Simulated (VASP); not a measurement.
# Gap, carriers and strain in TlCl (Pm-3m), part 7 of 7

Aim: the gap of TlCl, the masses at its band edges and their response to strain. The start is a cell from a database of measured crystal structures.

VASP 6.6.1, plane waves and PAW; the level of theory is named at each step.

So far, least gap on mesh and path (eV): step 3 (bands on a dense mesh) 1.84; step 10 (bands of the strained cell, strain hydrostatic -0.5 %) 1.80; step 12 (bands of the strained cell, strain hydrostatic 0.5 %) 1.88; step 14 (bands of the strained cell, strain along x -0.5 %) 1.81; step 16 (bands of the strained cell, strain along x 0.5 %) 1.84.

The database entry behind the starting cell differs from later determinations by our own check (0.1 to 0.3 % short, probably kX units), so it need not match the best structure at ambient conditions.

**19. Bands with HSE06**

This step: HSE06; plane waves and PAW (Tl_d, Cl) (VASP 6.6.1).

A quarter of screened exact exchange corrects much of the semilocal gap error; its cost forces a coarser mesh.

Contents of INCAR:

```
SYSTEM = TlCl
PREC = Accurate
ENCUT = 400
EDIFF = 1E-06
NELM = 100
ISMEAR = 0
SIGMA = 0.02
LREAL = .FALSE.
ALGO = Normal
LHFCALC = .TRUE.
AEXX = 0.25
GGA = PE
HFSCREEN = 0.2
LASPH = .TRUE.
NBANDS = 16
PRECFOCK = Fast
LORBIT = 11
LWAVE = .FALSE.
LCHARG = .FALSE.
KPAR = 4
ISIF = 2
```

Contents of POSCAR:

```
TlCl
1.0
    3.8340000000      0.0000000000      0.0000000000
    0.0000000000      3.8340000000      0.0000000000
    0.0000000000      0.0000000000      3.8340000000
Tl Cl
1 1
Direct
    0.0000000000      0.0000000000      0.0000000000
    0.5000000000      0.5000000000      0.5000000000
```

Contents of KPOINTS:

```
Automatic mesh
0
Gamma
4 4 4
0 0 0
```

Contents of KPOINTS_OPT:

```
Line mode
8
Line-mode
Reciprocal
  0.00000000   0.00000000   0.00000000 GAMMA
  0.00000000   0.50000000   0.00000000 X

  0.00000000   0.50000000   0.00000000 X
  0.50000000   0.50000000   0.00000000 M

  0.50000000   0.50000000   0.00000000 M
  0.00000000   0.00000000   0.00000000 GAMMA

  0.00000000   0.00000000   0.00000000 GAMMA
  0.50000000   0.50000000   0.50000000 R

  0.50000000   0.50000000   0.50000000 R
  0.00000000   0.50000000   0.00000000 X

  0.50000000   0.50000000   0.00000000 M
  0.50000000   0.50000000   0.50000000 R
```

PAW data sets: Tl_d and Cl (LDA family, release 64).

The run starts from files that an earlier step left in the folder.

Run with:

```console
> mpirun -np 4 vasp_std
```

Output:

```text
[banner, memory and clock lines left out]
running    4 mpi-ranks, on    1 nodes
 distrk:  each k-point on    1 cores,    4 groups
 distr:  one band on    1 cores,    1 groups

 POSCAR found type information on POSCAR TlCl
 POSCAR found :  2 types and       2 ions
 [... a notice as in an earlier step ...]

 LDA part: xc-table for (Slater+PW92), standard interpolation
 found WAVECAR, reading the header
 POSCAR, INCAR and KPOINTS ok, starting setup
 FFT: planning ... GRIDC
 FFT: planning ... GRID_SOFT
 FFT: planning ... GRID
 reading WAVECAR
 the WAVECAR file was read successfully
 initial charge from wavefunction
 entering main loop
       N       E                     dE             d eps       ncg     rms          rms(c)
DAV:   1    -0.720864728500E+01   -0.72086E+01   -0.31074E-01   320   0.445E+00    0.891E-01
DAV:   2    -0.720992022413E+01   -0.12729E-02   -0.27196E-02   360   0.873E-01    0.459E-01
DAV:   3    -0.720874513966E+01    0.11751E-02   -0.26803E-03   400   0.392E-01    0.234E-01
DAV:   4    -0.720860599847E+01    0.13914E-03   -0.49402E-04   360   0.171E-01    0.143E-01
DAV:   5    -0.720857005505E+01    0.35943E-04   -0.49633E-05   368   0.607E-02    0.852E-02
DAV:   6    -0.720855525906E+01    0.14796E-04   -0.11157E-05   392   0.284E-02    0.497E-02
DAV:   7    -0.720855083961E+01    0.44195E-05   -0.42629E-06   384   0.161E-02    0.297E-02
DAV:   8    -0.720854962791E+01    0.12117E-05   -0.15135E-06   344   0.957E-03    0.185E-02
DAV:   9    -0.720854947531E+01    0.15260E-06   -0.56460E-07   208   0.598E-03
   1 F= -.72085495E+01 E0= -.72085495E+01  d E =-.102618E-31
 Start KPOINTS_OPT (optional k-point list driver)
k-point batch [1-10\48]
       N       E                     dE             ncg
DAV:   1     0.165171303362E+02   -0.25620E+04      328
DAV:   2    -0.110761439497E+04   -0.11241E+04      400
DAV:   3    -0.116610250800E+04   -0.58488E+02      384
DAV:   4    -0.116686109511E+04   -0.75859E+00      440
DAV:   5    -0.116686717493E+04   -0.60798E-02      416
DAV:   6    -0.116686726358E+04   -0.88655E-04      408
DAV:   7    -0.116686726541E+04   -0.18256E-05      392
DAV:   8    -0.116686726545E+04   -0.39855E-07      320
[...]
k-point batch [41-48\48]
       N       E                     dE             ncg
DAV:   1     0.729655570017E+03   -0.54097E+04      288
DAV:   2    -0.981042178278E+02   -0.82776E+03      328
DAV:   3    -0.132786378687E+03   -0.34682E+02      296
DAV:   4    -0.133226795608E+03   -0.44042E+00      320
DAV:   5    -0.133230280527E+03   -0.34849E-02      328
DAV:   6    -0.133230325570E+03   -0.45042E-04      320
DAV:   7    -0.133230326381E+03   -0.81077E-06      272
```

The job ended after 67 s (4 MPI ranks of Intel Xeon 6975P-C (Granite Rapids), shared host; peak memory 1 GiB).

From OUTCAR (step 19):

```text
   k-points           NKPTS =     10   k-points in BZ     NKDIM =     64   number of bands    NBANDS=     16

   NELECT =      20.0000    total number of electrons

  exchange ACFDT corr.  =         0.00000000  see jH, gK, PRB 81, 115126

 E-fermi :   2.3691

 k-point     1 :       0.0000    0.0000    0.0000
  band No.  band energies     occupation
    ...
      6      -8.8368      2.00000
      7      -2.4989      2.00000
      8       0.3079      2.00000
      9       0.3079      2.00000
     10       0.3079      2.00000
     11      10.9764      0.00000
     12      10.9764      0.00000
     13      11.2113      0.00000
     14      11.2113      0.00000
     15      11.2113      0.00000
    ...

  Total        0.3027226      0.3027226      0.3027226     -0.0000000      0.0000000      0.0000000
  in kB        8.6059546      8.6059546      8.6059546     -0.0000000      0.0000000      0.0000000
  external PRESSURE =       8.6059546 kB  Pullay stress =       0.0000000 kB

 POSITION                                       TOTAL-FORCE (eV/Angst)
 -----------------------------------------------------------------------------------
      0.00000      0.00000      0.00000         0.000000      0.000000      0.000000
      1.91700      1.91700      1.91700         0.000000      0.000000      0.000000
 -----------------------------------------------------------------------------------
    total drift:                                0.000002      0.000002      0.000002

  FREE ENERGIE OF THE ION-ELECTRON SYSTEM (eV)
  ---------------------------------------------------
  free  energy   TOTEN  =        -7.2085494753 eV

  energy  without entropy=       -7.2085494753  energy(sigma->0) =       -7.20854948

[... 7 parts as in an earlier step ...]

[... 9 further parts left out ...]
```

The k-mesh is coarse for exact exchange; levels may shift by about 0.1 eV on a finer one.

Numbers from this step:

* SCF cycles: 9
* free energy (TOTEN): -7.209 eV
* Fermi energy: 2.369 eV
* pressure: 0.8606 GPa
* least gap on mesh and path: 2.863 eV
* least direct gap on mesh and path: 2.863 eV
* valence top at k: 0, 0.5, 0
* least direct gap at k: 0, 0.5, 0

Electronic bands along the path, in eV, zero at the valence-band top; v1 is the highest filled band, c1 the lowest empty one:

```tsv
point	v4	v3	v2	v1	c1	c2	c3	c4
Γ	-4.71	-1.90	-1.90	-1.90	8.77	8.77	9.00	9.00
0.43 of the way	-5.22	-1.73	-1.73	-1.35	5.89	8.46	8.46	9.06
X	-5.91	-1.45	-1.45	0.00	2.86	7.62	7.62	9.79
0.57 of the way	-5.07	-2.80	-1.41	-1.38	4.63	6.27	8.60	10.30
M	-3.44	-3.44	-3.38	-1.39	5.84	5.84	9.42	9.70
0.57 of the way	-5.21	-2.53	-1.62	-0.67	5.43	6.82	8.41	10.16
Γ	-4.71	-1.90	-1.90	-1.90	8.77	8.77	9.00	9.00
0.43 of the way	-5.06	-2.30	-2.30	-0.56	6.28	6.28	6.28	11.45
R	-2.46	-2.46	-2.46	-2.03	3.33	3.33	3.33	14.10
0.57 of the way	-4.96	-2.45	-1.89	-1.13	4.47	5.36	7.89	11.23
X	-5.91	-1.45	-1.45	0.00	2.86	7.62	7.62	9.79
jump to M	-3.44	-3.44	-3.38	-1.39	5.84	5.84	9.42	9.70
0.43 of the way	-3.10	-3.10	-2.98	-1.85	4.79	4.79	6.39	10.84
R	-2.46	-2.46	-2.46	-2.03	3.33	3.33	3.33	14.10
```

Of the projections kept (Tl, Cl), the largest for each band there; the rest of the weight can lie on other orbitals:

```tsv
point	v4	v3	v2	v1	c1	c2	c3	c4
Γ	Tl 0.88	Cl 0.97	Cl 0.97	Cl 0.97	Tl 1.00	Tl 1.00	Tl 0.81	Tl 0.81
X	Tl 0.70	Cl 0.98	Cl 0.98	Cl 0.60	Tl 0.80	Tl 1.00	Tl 1.00	-
M	Cl 0.91	Cl 0.91	Tl 1.00	Cl 1.00	Tl 0.58	Tl 0.58	Tl 0.58	Tl 1.00
Γ	Tl 0.88	Cl 0.97	Cl 0.97	Cl 0.97	Tl 1.00	Tl 1.00	Tl 0.81	Tl 0.81
R	Cl 0.95	Cl 0.95	Cl 0.95	Tl 1.00	Tl 1.00	Tl 1.00	Tl 1.00	Cl 0.69
X	Tl 0.70	Cl 0.98	Cl 0.98	Cl 0.60	Tl 0.80	Tl 1.00	Tl 1.00	-
```

The electronic bands as a text plot (rows in eV, shown from -5.9 to 8.9 only):

```
    8.6 |++++       +     ++++++  +
    7.9 | +  +++ +++            ++ ++               +++++  +
    7.3 |       +++            +     ++                +++
    6.7 |  +       +         +++     ++  ++        +
    6.1 |   +       +++++++++          ++             +     +
    5.5 |            ++  +   ++          +++     ++ ++    ++ +
    4.9 |    +      +     +++                               +
    4.2 |          +                       +++   +++++       ++
    3.6 |     +   +                         +++++++   +       +++
    3.0 |      +++                                     +++
    2.4 |
    1.8 |
    1.2 |
    0.6 |
   -0.1 |      ***                                     ***
   -0.7 |    **   **        ***      ****             *
   -1.3 |   * ***************  *   **    **         ** ****
   -1.9 |*****    *  *       **********    **************  *** **
   -2.5 |          ** *  *   **        ***************       ****
   -3.1 |            ********               **   **       ****
   -3.8 |             *                    *
   -4.4 |            *   *               **        *
   -5.0 |****       *     ***************           **
   -5.6 |    *******                                  ****
         Γ      X      M          Γ            R        X|M     R
```

At this level the gap is 2.86 eV.

**20. Outcome**

```json
{
  "gap, LDA": "1.84 eV",
  "gap with spin-orbit coupling": "1.49 eV",
  "gap, HSE06 without spin-orbit coupling": "2.86 eV",
  "electron masses, over the table's valid entries, with spin-orbit coupling": "0.31 to 0.31 electron masses",
  "hole masses, over the table's valid entries, with spin-orbit coupling": "0.23 to 0.57 electron masses",
  "mean electronic dielectric constant": "5.64"
}
```

In words: In this Pm-3m structure the LDA gap is 1.84 eV and direct. Spin-orbit coupling changes the gap by -350 meV on the same mesh. HSE06, on a coarser mesh, gives 2.86 eV, 1.02 eV more. The masses of the two step lengths differ by up to 1 %, so the edges with valid masses are near parabolic there; other directions were not tested. The strain series leaves spin-orbit coupling out, which matters to this gap, so its slopes would differ with it. Stretching all axes by 0.5 % moves the gap by +36 meV. Where a small direct gap sets a mass, a semilocal functional that makes the gap too small makes the mass too light; phonons, excitons and temperature are left out.

[Lines on the potential files, build, host, timing and source positions are cut from VASP's logs without a mark.]

[Logs are printed without paths, hosts, clocks, repeated set-up lines and the standing remarks that a program may print on its own settings, such as how far it seeks lower states.]

[Hosts, paths, dates, database ids (printed as entryN), source tags and the programs' standing remarks are cut or masked in the printed files.]

[In band tables of VASP the shares of atoms and orbitals are scaled to a sum of 1 inside the atoms' spheres.]

[Gaps and slopes under strain along one axis are those of the sampled path and mesh points; where strain splits equal valleys, another of them can be the edge.]
